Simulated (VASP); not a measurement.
# Al2CoO4 (Fd-3m) in VASP: a series of runs

The runs below take Al2CoO4 through single point, with PBEsol+U.

All numbers are computed with VASP 6.6.1; they aren't measurements. Logs are shortened: lines on timing, memory, paths and dates and some standing lists are left out, and cuts for length are marked.

## Step 1: The cell of the first run

It takes space group Fd-3m (No. 227, cubic). Conventional cell: a = 8.080 Å, b = 8.080 Å, c = 8.080 Å, α = 90.00°, β = 90.00°, γ = 90.00°. Al (site symmetry -3m) has 6 O at 1.91 Å within 2.5 Å. Co (site symmetry -43m) has 4 O at 1.95 Å within 2.6 Å. Within 2.6 Å of O (site symmetry 3m) lie 3 Al at 1.91 Å and 1 Co at 1.95 Å and 3 O at 2.53 Å.

## Step 2: Single point, PBEsol+U, collinear spin, antiferromagnetic start

The input, INCAR:

```
PREC = Accurate ; ENCUT = 600
EDIFF = 1E-6 ; ISMEAR = -1
SIGMA = 0.02 ; LREAL = False
LASPH = True ; NELM = 200
ALGO = Normal ; ISIF = 2
LWAVE = False ; LCHARG = True
ISPIN = 2 ; MAGMOM = 0 0 0 0 3 -3 0 0 0 0 0 0 0 0
LORBIT = 11 ; LMAXMIX = 4
LDAU = True ; LDAUTYPE = 2
LDAUL = -1 2 -1 ; LDAUU = 0 3.3 0
LDAUJ = 0 0 0 ; LDAUPRINT = 1
GGA = PS ; LELF = True
LVHAR = True ; NBANDS = 56
GGA_COMPAT = False
```

The input, KPOINTS:

```
regular mesh
0
Gamma
  5 5 5
```

The input, POSCAR:

```
Al2CoO4
1.0
    0.0000000000      4.0402036295      4.0402036295
    4.0402036295      0.0000000000      4.0402036295
    4.0402036295      4.0402036295      0.0000000000
Al Co O
4 2 8
Direct
    0.6250000001      0.1249999998      0.6250000001
    0.1249999998      0.6250000001      0.6250000001
    0.6250000001      0.6250000001      0.1249999998
    0.6250000001      0.6250000001      0.6250000001
    0.0000000000      0.0000000000      0.0000000000
    0.2500000000      0.2500000000      0.2500000000
    0.3891530552      0.8325408345      0.3891530552
    0.8608469448      0.8608469448      0.8608469448
    0.3891530552      0.3891530552      0.8325408345
    0.8325408345      0.3891530552      0.3891530552
    0.4174591657      0.8608469448      0.8608469448
    0.8608469448      0.8608469448      0.4174591657
    0.3891530552      0.3891530552      0.3891530552
    0.8608469448      0.4174591657      0.8608469448
```

Potentials or basis: VASP PAW PBE potentials, release 64 (Al, Co, O).

Started as:

```console
> cat potpaw_PBE.64/Al/POTCAR potpaw_PBE.64/Co/POTCAR potpaw_PBE.64/O/POTCAR > POTCAR
> mpirun -np 1 vasp_std > vasp.out
```

OUTCAR:

```text
PREC = Accurate
   ENCUT = 600
   EDIFF = 1E-6
   ISMEAR = -1
   LREAL = False
   LASPH = True
   NELM = 200
   ISIF = 2
   ISPIN = 2
   LORBIT = 11
   GGA = PS

 ion  position               nearest neighbor table
   1  0.625  0.125  0.625-   8 1.91  12 1.91  11 1.91   9 1.91  10 1.91  13 1.91   2 2.86   3 2.86
                             4 2.86   3 2.86   4 2.86   2 2.86
   2  0.125  0.625  0.625-   8 1.91  12 1.91  14 1.91   7 1.91   9 1.91  13 1.91   1 2.86   3 2.86
                             4 2.86   4 2.86   3 2.86   1 2.86
   3  0.625  0.625  0.125-  11 1.91  14 1.91   8 1.91   7 1.91  10 1.91  13 1.91   1 2.86   2 2.86
                             4 2.86   4 2.86   1 2.86   2 2.86
   4  0.625  0.625  0.625-  11 1.91  14 1.91  12 1.91   7 1.91   9 1.91  10 1.91   1 2.86   2 2.86
                             3 2.86   3 2.86   1 2.86   2 2.86
   5  0.000  0.000  0.000-   8 1.95  11 1.95  12 1.95  14 1.95
   6  0.250  0.250  0.250-   7 1.95  10 1.95   9 1.95  13 1.95
   7  0.389  0.833  0.389-   2 1.91   3 1.91   4 1.91   6 1.95
   8  0.861  0.861  0.861-   1 1.91   2 1.91   3 1.91   5 1.95
   9  0.389  0.389  0.833-   1 1.91   2 1.91   4 1.91   6 1.95
  10  0.833  0.389  0.389-   1 1.91   3 1.91   4 1.91   6 1.95
  11  0.417  0.861  0.861-   3 1.91   4 1.91   1 1.91   5 1.95
  12  0.861  0.861  0.417-   1 1.91   2 1.91   4 1.91   5 1.95
  13  0.389  0.389  0.389-   3 1.91   2 1.91   1 1.91   6 1.95
  14  0.861  0.417  0.861-   3 1.91   4 1.91   2 1.91   5 1.95

  LATTYP: Found a face centered cubic cell.
 ALAT       =     8.0804072590

  Lattice vectors:

 A1 = (   0.0000000000,   4.0402036295,   4.0402036295)
 A2 = (   4.0402036295,   0.0000000000,   4.0402036295)
 A3 = (   4.0402036295,   4.0402036295,   0.0000000000)

Analysis of symmetry for initial positions (statically):
=====================================================================
 Subroutine PRICEL returns:
 Original cell was already a primitive cell.

 Routine SETGRP: Setting up the symmetry group for a
 face centered cubic supercell.

 Subroutine GETGRP returns: Found 48 space group operations
 (whereof 24 operations were pure point group operations)
 out of a pool of 48 trial point group operations.

The static configuration has the point symmetry T_d .
 The point group associated with its full space group is O_h .

Analysis of symmetry for dynamics (positions and initial velocities):
=====================================================================
 Subroutine PRICEL returns:
 Original cell was already a primitive cell.

 Routine SETGRP: Setting up the symmetry group for a
 face centered cubic supercell.

 Subroutine GETGRP returns: Found 48 space group operations
 (whereof 24 operations were pure point group operations)
 out of a pool of 48 trial point group operations.

The dynamic configuration has the point symmetry T_d .
 The point group associated with its full space group is O_h .

Analysis of structural, dynamic, and magnetic symmetry:
=====================================================================
 Subroutine PRICEL returns:
 Original cell was already a primitive cell.

 Routine SETGRP: Setting up the symmetry group for a
 face centered cubic supercell.

 Subroutine GETGRP returns: Found 48 space group operations
 (whereof 24 operations were pure point group operations)
 out of a pool of 48 trial point group operations.

The overall configuration has the point symmetry T_d .
 The point group associated with its full space group is O_h .

 Subroutine INISYM returns: Found 48 space group operations
 (whereof 24 operations are pure point group operations),
 and found     1 'primitive' translations

----------------------------------------------------------------------------------------

                                     Primitive cell

  volume of cell :     131.8985

  direct lattice vectors                    reciprocal lattice vectors
     0.000000000  4.040203629  4.040203629    -0.123756139  0.123756139  0.123756139
     4.040203629  0.000000000  4.040203629     0.123756139 -0.123756139  0.123756139
     4.040203629  4.040203629  0.000000000     0.123756139  0.123756139 -0.123756139
[... 165 lines left out ...]
  o =  0.9693  v =  0.0000 -0.0000  0.1013  0.0000  0.9949  0.0000  0.0000  0.0000  0.0000  0.0000      0.0000  0.0000  0.0000  0.0000  0.0000  0.0000  0.0000  0.0000  0.0000  0.0000
  o =  0.9890  v =  1.0000  0.0000  0.0000  0.0000  0.0000  0.0000  0.0000  0.0000  0.0000  0.0000      0.0000  0.0000  0.0000  0.0000  0.0000  0.0000  0.0000  0.0000  0.0000  0.0000
  o =  0.9890  v =  0.0000  0.7865  0.0000  0.6176  0.0000  0.0000  0.0000  0.0000  0.0000  0.0000      0.0000  0.0000  0.0000  0.0000  0.0000  0.0000  0.0000  0.0000  0.0000  0.0000
  o =  0.9890  v =  0.0000  0.6176  0.0000 -0.7865  0.0000  0.0000  0.0000  0.0000  0.0000  0.0000      0.0000  0.0000  0.0000  0.0000  0.0000  0.0000  0.0000  0.0000  0.0000  0.0000

atom =   6  type =  2  l = 2

 onsite density matrix

spin component  1

  0.1218  0.0000 -0.0000 -0.0000  0.0000
  0.0000  0.1218 -0.0000  0.0000  0.0000
 -0.0000 -0.0000  0.9631 -0.0000 -0.0000
 -0.0000  0.0000 -0.0000  0.1218  0.0000
  0.0000  0.0000 -0.0000  0.0000  0.9631

spin component  2

  0.9890 -0.0000  0.0000 -0.0000 -0.0000
 -0.0000  0.9890 -0.0000  0.0000 -0.0000
  0.0000 -0.0000  0.9693  0.0000  0.0000
 -0.0000  0.0000  0.0000  0.9890 -0.0000
 -0.0000 -0.0000  0.0000 -0.0000  0.9693

 occupancies and eigenvectors

  o =  0.1218  v =  0.0000  0.0209  0.0000  0.9998 -0.0000  0.0000  0.0000  0.0000  0.0000  0.0000      0.0000  0.0000  0.0000  0.0000  0.0000  0.0000  0.0000  0.0000  0.0000  0.0000
  o =  0.1218  v =  0.0000 -0.9998  0.0000  0.0209  0.0000  0.0000  0.0000  0.0000  0.0000  0.0000      0.0000  0.0000  0.0000  0.0000  0.0000  0.0000  0.0000  0.0000  0.0000  0.0000
  o =  0.1218  v =  1.0000  0.0000  0.0000  0.0000  0.0000  0.0000  0.0000  0.0000  0.0000  0.0000      0.0000  0.0000  0.0000  0.0000  0.0000  0.0000  0.0000  0.0000  0.0000  0.0000
  o =  0.9631  v =  0.0000 -0.0000 -0.2224  0.0000 -0.9750  0.0000  0.0000  0.0000  0.0000  0.0000      0.0000  0.0000  0.0000  0.0000  0.0000  0.0000  0.0000  0.0000  0.0000  0.0000
  o =  0.9631  v =  0.0000  0.0000  0.9750 -0.0000 -0.2224  0.0000  0.0000  0.0000  0.0000  0.0000      0.0000  0.0000  0.0000  0.0000  0.0000  0.0000  0.0000  0.0000  0.0000  0.0000
  o =  0.9693  v =  0.0000  0.0000  0.0000  0.0000  0.0000  0.0000  0.0000 -0.5346  0.0000  0.8451      0.0000  0.0000  0.0000  0.0000  0.0000  0.0000  0.0000  0.0000  0.0000  0.0000
  o =  0.9693  v =  0.0000  0.0000  0.0000  0.0000  0.0000  0.0000 -0.0000  0.8451 -0.0000  0.5346      0.0000  0.0000  0.0000  0.0000  0.0000  0.0000  0.0000  0.0000  0.0000  0.0000
  o =  0.9890  v =  0.0000  0.0000  0.0000  0.0000  0.0000  0.0000  0.9969  0.0000  0.0784 -0.0000      0.0000  0.0000  0.0000  0.0000  0.0000  0.0000  0.0000  0.0000  0.0000  0.0000
  o =  0.9890  v =  0.0000  0.0000  0.0000  0.0000  0.0000  1.0000  0.0000  0.0000  0.0000  0.0000      0.0000  0.0000  0.0000  0.0000  0.0000  0.0000  0.0000  0.0000  0.0000  0.0000
  o =  0.9890  v =  0.0000  0.0000  0.0000  0.0000  0.0000  0.0000  0.0784 -0.0000 -0.9969 -0.0000      0.0000  0.0000  0.0000  0.0000  0.0000  0.0000  0.0000  0.0000  0.0000  0.0000

 number of electron      78.0000002 magnetization      -0.0000000

 Free energy of the ion-electron system (eV)
  ---------------------------------------------------
  ext. energy  EPLUGINS =         0.00000000
  ---------------------------------------------------
  free energy    TOTEN  =      -105.24316032 eV

  energy without entropy =     -105.24316032  energy(sigma->0) =     -105.24316032

 E-fermi :   6.6617     XC(G=0): -11.6844

 val. band max:        6.1702934683   @ k =   0.4000   0.4000   0.0000
 cond. band min:       9.3397703640   @ k =   0.4000   0.0000   0.0000
 fundamental gap:      3.1694768957
 Fermi energy:         6.6617092294

 spin component 1

 k-point     1 :       0.0000    0.0000    0.0000
  band No.  band energies     occupation
      1     -13.6559      1.00000
      2     -12.1325      1.00000
      3     -11.5528      1.00000
      4     -11.5528      1.00000
      5     -11.5528      1.00000
      6     -11.1621      1.00000
[... 529 lines left out ...]
     50      16.6380      0.00000
     51      16.7502      0.00000
 Fermi energy:         6.6617092294

 spin component 2

 k-point     1 :       0.0000    0.0000    0.0000
  band No.  band energies     occupation
      1     -13.6559      1.00000
      2     -12.1325      1.00000
      3     -11.5528      1.00000
      4     -11.5528      1.00000
      5     -11.5528      1.00000
      6     -11.1621      1.00000
[... 529 lines left out ...]
     50      16.6380      0.00000
     51      16.7502      0.00000
 [bands above 51 left out]

------------------------ aborting loop because EDIFF is reached ----------------------------------------

  FORCE on cell =-STRESS in cart. coord.  units (eV):
  Direction    XX          YY          ZZ          XY          YZ          ZX
  --------------------------------------------------------------------------------------
  -------------------------------------------------------------------------------------
  Total        1.0052916      1.0052916      1.0052916     -0.0000000     -0.0000000      0.0000000
  in kB       12.2113280     12.2113280     12.2113280     -0.0000000     -0.0000000      0.0000000
  external PRESSURE =      12.2113280 kB  Pullay stress =       0.0000000 kB

 VOLUME and BASIS-vectors are now :
 -----------------------------------------------------------------------------
  energy-cutoff  :      600.00
  volume of cell :      131.90
      direct lattice vectors                 reciprocal lattice vectors
     0.000000000  4.040203629  4.040203629    -0.123756139  0.123756139  0.123756139
     4.040203629  0.000000000  4.040203629     0.123756139 -0.123756139  0.123756139
     4.040203629  4.040203629  0.000000000     0.123756139  0.123756139 -0.123756139

 POSITION                                       TOTAL-FORCE (eV/Angst)
 -----------------------------------------------------------------------------------
      3.03015      5.05025      3.03015         0.000000      0.000000      0.000000
      5.05025      3.03015      3.03015         0.000000      0.000000      0.000000
      3.03015      3.03015      5.05025         0.000000      0.000000      0.000000
      5.05025      5.05025      5.05025         0.000000      0.000000      0.000000
      0.00000      0.00000      0.00000         0.000000      0.000000      0.000000
      2.02010      2.02010      2.02010         0.000000      0.000000      0.000000
      4.93589      3.14452      4.93589         0.069550     -0.069550      0.069550
      6.95599      6.95599      6.95599         0.069550      0.069550      0.069550
      4.93589      4.93589      3.14452         0.069550      0.069550     -0.069550
      3.14452      4.93589      4.93589        -0.069550      0.069550      0.069550
      6.95599      5.16462      5.16462         0.069550     -0.069550     -0.069550
      5.16462      5.16462      6.95599        -0.069550     -0.069550      0.069550
      3.14452      3.14452      3.14452        -0.069550     -0.069550     -0.069550
      5.16462      6.95599      5.16462        -0.069550      0.069550     -0.069550
 -----------------------------------------------------------------------------------
    total drift:                               -0.000002     -0.000002     -0.000002

  FREE ENERGIE OF THE ION-ELECTRON SYSTEM (eV)
  ---------------------------------------------------
  free  energy   TOTEN  =      -105.2431603201 eV

  energy  without entropy=     -105.2431603201  energy(sigma->0) =     -105.24316032

 total charge

# of ion       s       p       d       tot
------------------------------------------
    1        0.315   0.405   0.000   0.720
    2        0.315   0.405   0.000   0.720
    3        0.315   0.405   0.000   0.720
    4        0.315   0.405   0.000   0.720
    5        0.359   0.459   7.170   7.987
    6        0.359   0.459   7.170   7.987
    7        1.539   3.588   0.000   5.127
    8        1.539   3.588   0.000   5.127
    9        1.539   3.588   0.000   5.127
   10        1.539   3.588   0.000   5.127
   11        1.539   3.588   0.000   5.127
   12        1.539   3.588   0.000   5.127
   13        1.539   3.588   0.000   5.127
   14        1.539   3.588   0.000   5.127
--------------------------------------------------
tot         14.289  31.239  14.340  59.868

 magnetization (x)

# of ion       s       p       d       tot
------------------------------------------
    1        0.000   0.000   0.000   0.000
    2        0.000   0.000   0.000   0.000
    3        0.000   0.000   0.000   0.000
    4        0.000   0.000   0.000   0.000
    5        0.015   0.052   2.612   2.680
    6       -0.015  -0.052  -2.612  -2.680
    7       -0.003  -0.040   0.000  -0.043
    8        0.003   0.040   0.000   0.043
    9       -0.003  -0.040   0.000  -0.043
   10       -0.003  -0.040   0.000  -0.043
   11        0.003   0.040   0.000   0.043
   12        0.003   0.040   0.000   0.043
   13       -0.003  -0.040   0.000  -0.043
   14        0.003   0.040   0.000   0.043
--------------------------------------------------
tot          0.000   0.000   0.000   0.000
```

Run time: 7.7 min. Hardware: 1 thread of Oxide Virtual Turin-like, shared host; peak memory 0.44 GiB.

Results:

```yaml
Free_energy: -105.2432 eV
Pressure: 1.2 GPa
Largest_force: 0.120 eV/Å
Band_gap_on_the_k_mesh: 3.17 eV (least direct gap 3.23 eV)
Net_moment: 0.00 μB per cell
Site_moments: Al +0.00; Co +2.68, -2.68; O -0.04, +0.04 (each value once) μB
Valence_electrons_inside_the_program's_atomic_spheres: Al 0.72; Co 7.99; O 5.13
```

Forces on the atoms (eV/Å):
```
Al   0.000  0.000  0.000
Al   0.000  0.000  0.000
Al   0.000  0.000  0.000
Al   0.000  0.000  0.000
Co   0.000  0.000  0.000
Co   0.000  0.000  0.000
O    0.070 -0.070  0.070
O    0.070  0.070  0.070
O    0.070  0.070 -0.070
O   -0.070  0.070  0.070
O    0.070 -0.070 -0.070
O   -0.070 -0.070  0.070
O   -0.070 -0.070 -0.070
O   -0.070  0.070 -0.070
```

Eigenvalues of the final occupation matrices:
```
    site  spin  trace               eigenvalues
site 5 d     1   4.91  0.97 0.97 0.99 0.99 0.99
site 5 d     2   2.29  0.12 0.12 0.12 0.96 0.96
site 6 d     1   2.29  0.12 0.12 0.12 0.96 0.96
site 6 d     2   4.91  0.97 0.97 0.99 0.99 0.99
```

Caveat: the PAW data sets were made with another functional, which shifts forces and pressure a little; an odd mesh through Γ misses points on the zone boundary, where band edges can lie.

(Continued in part 2 of 2.)
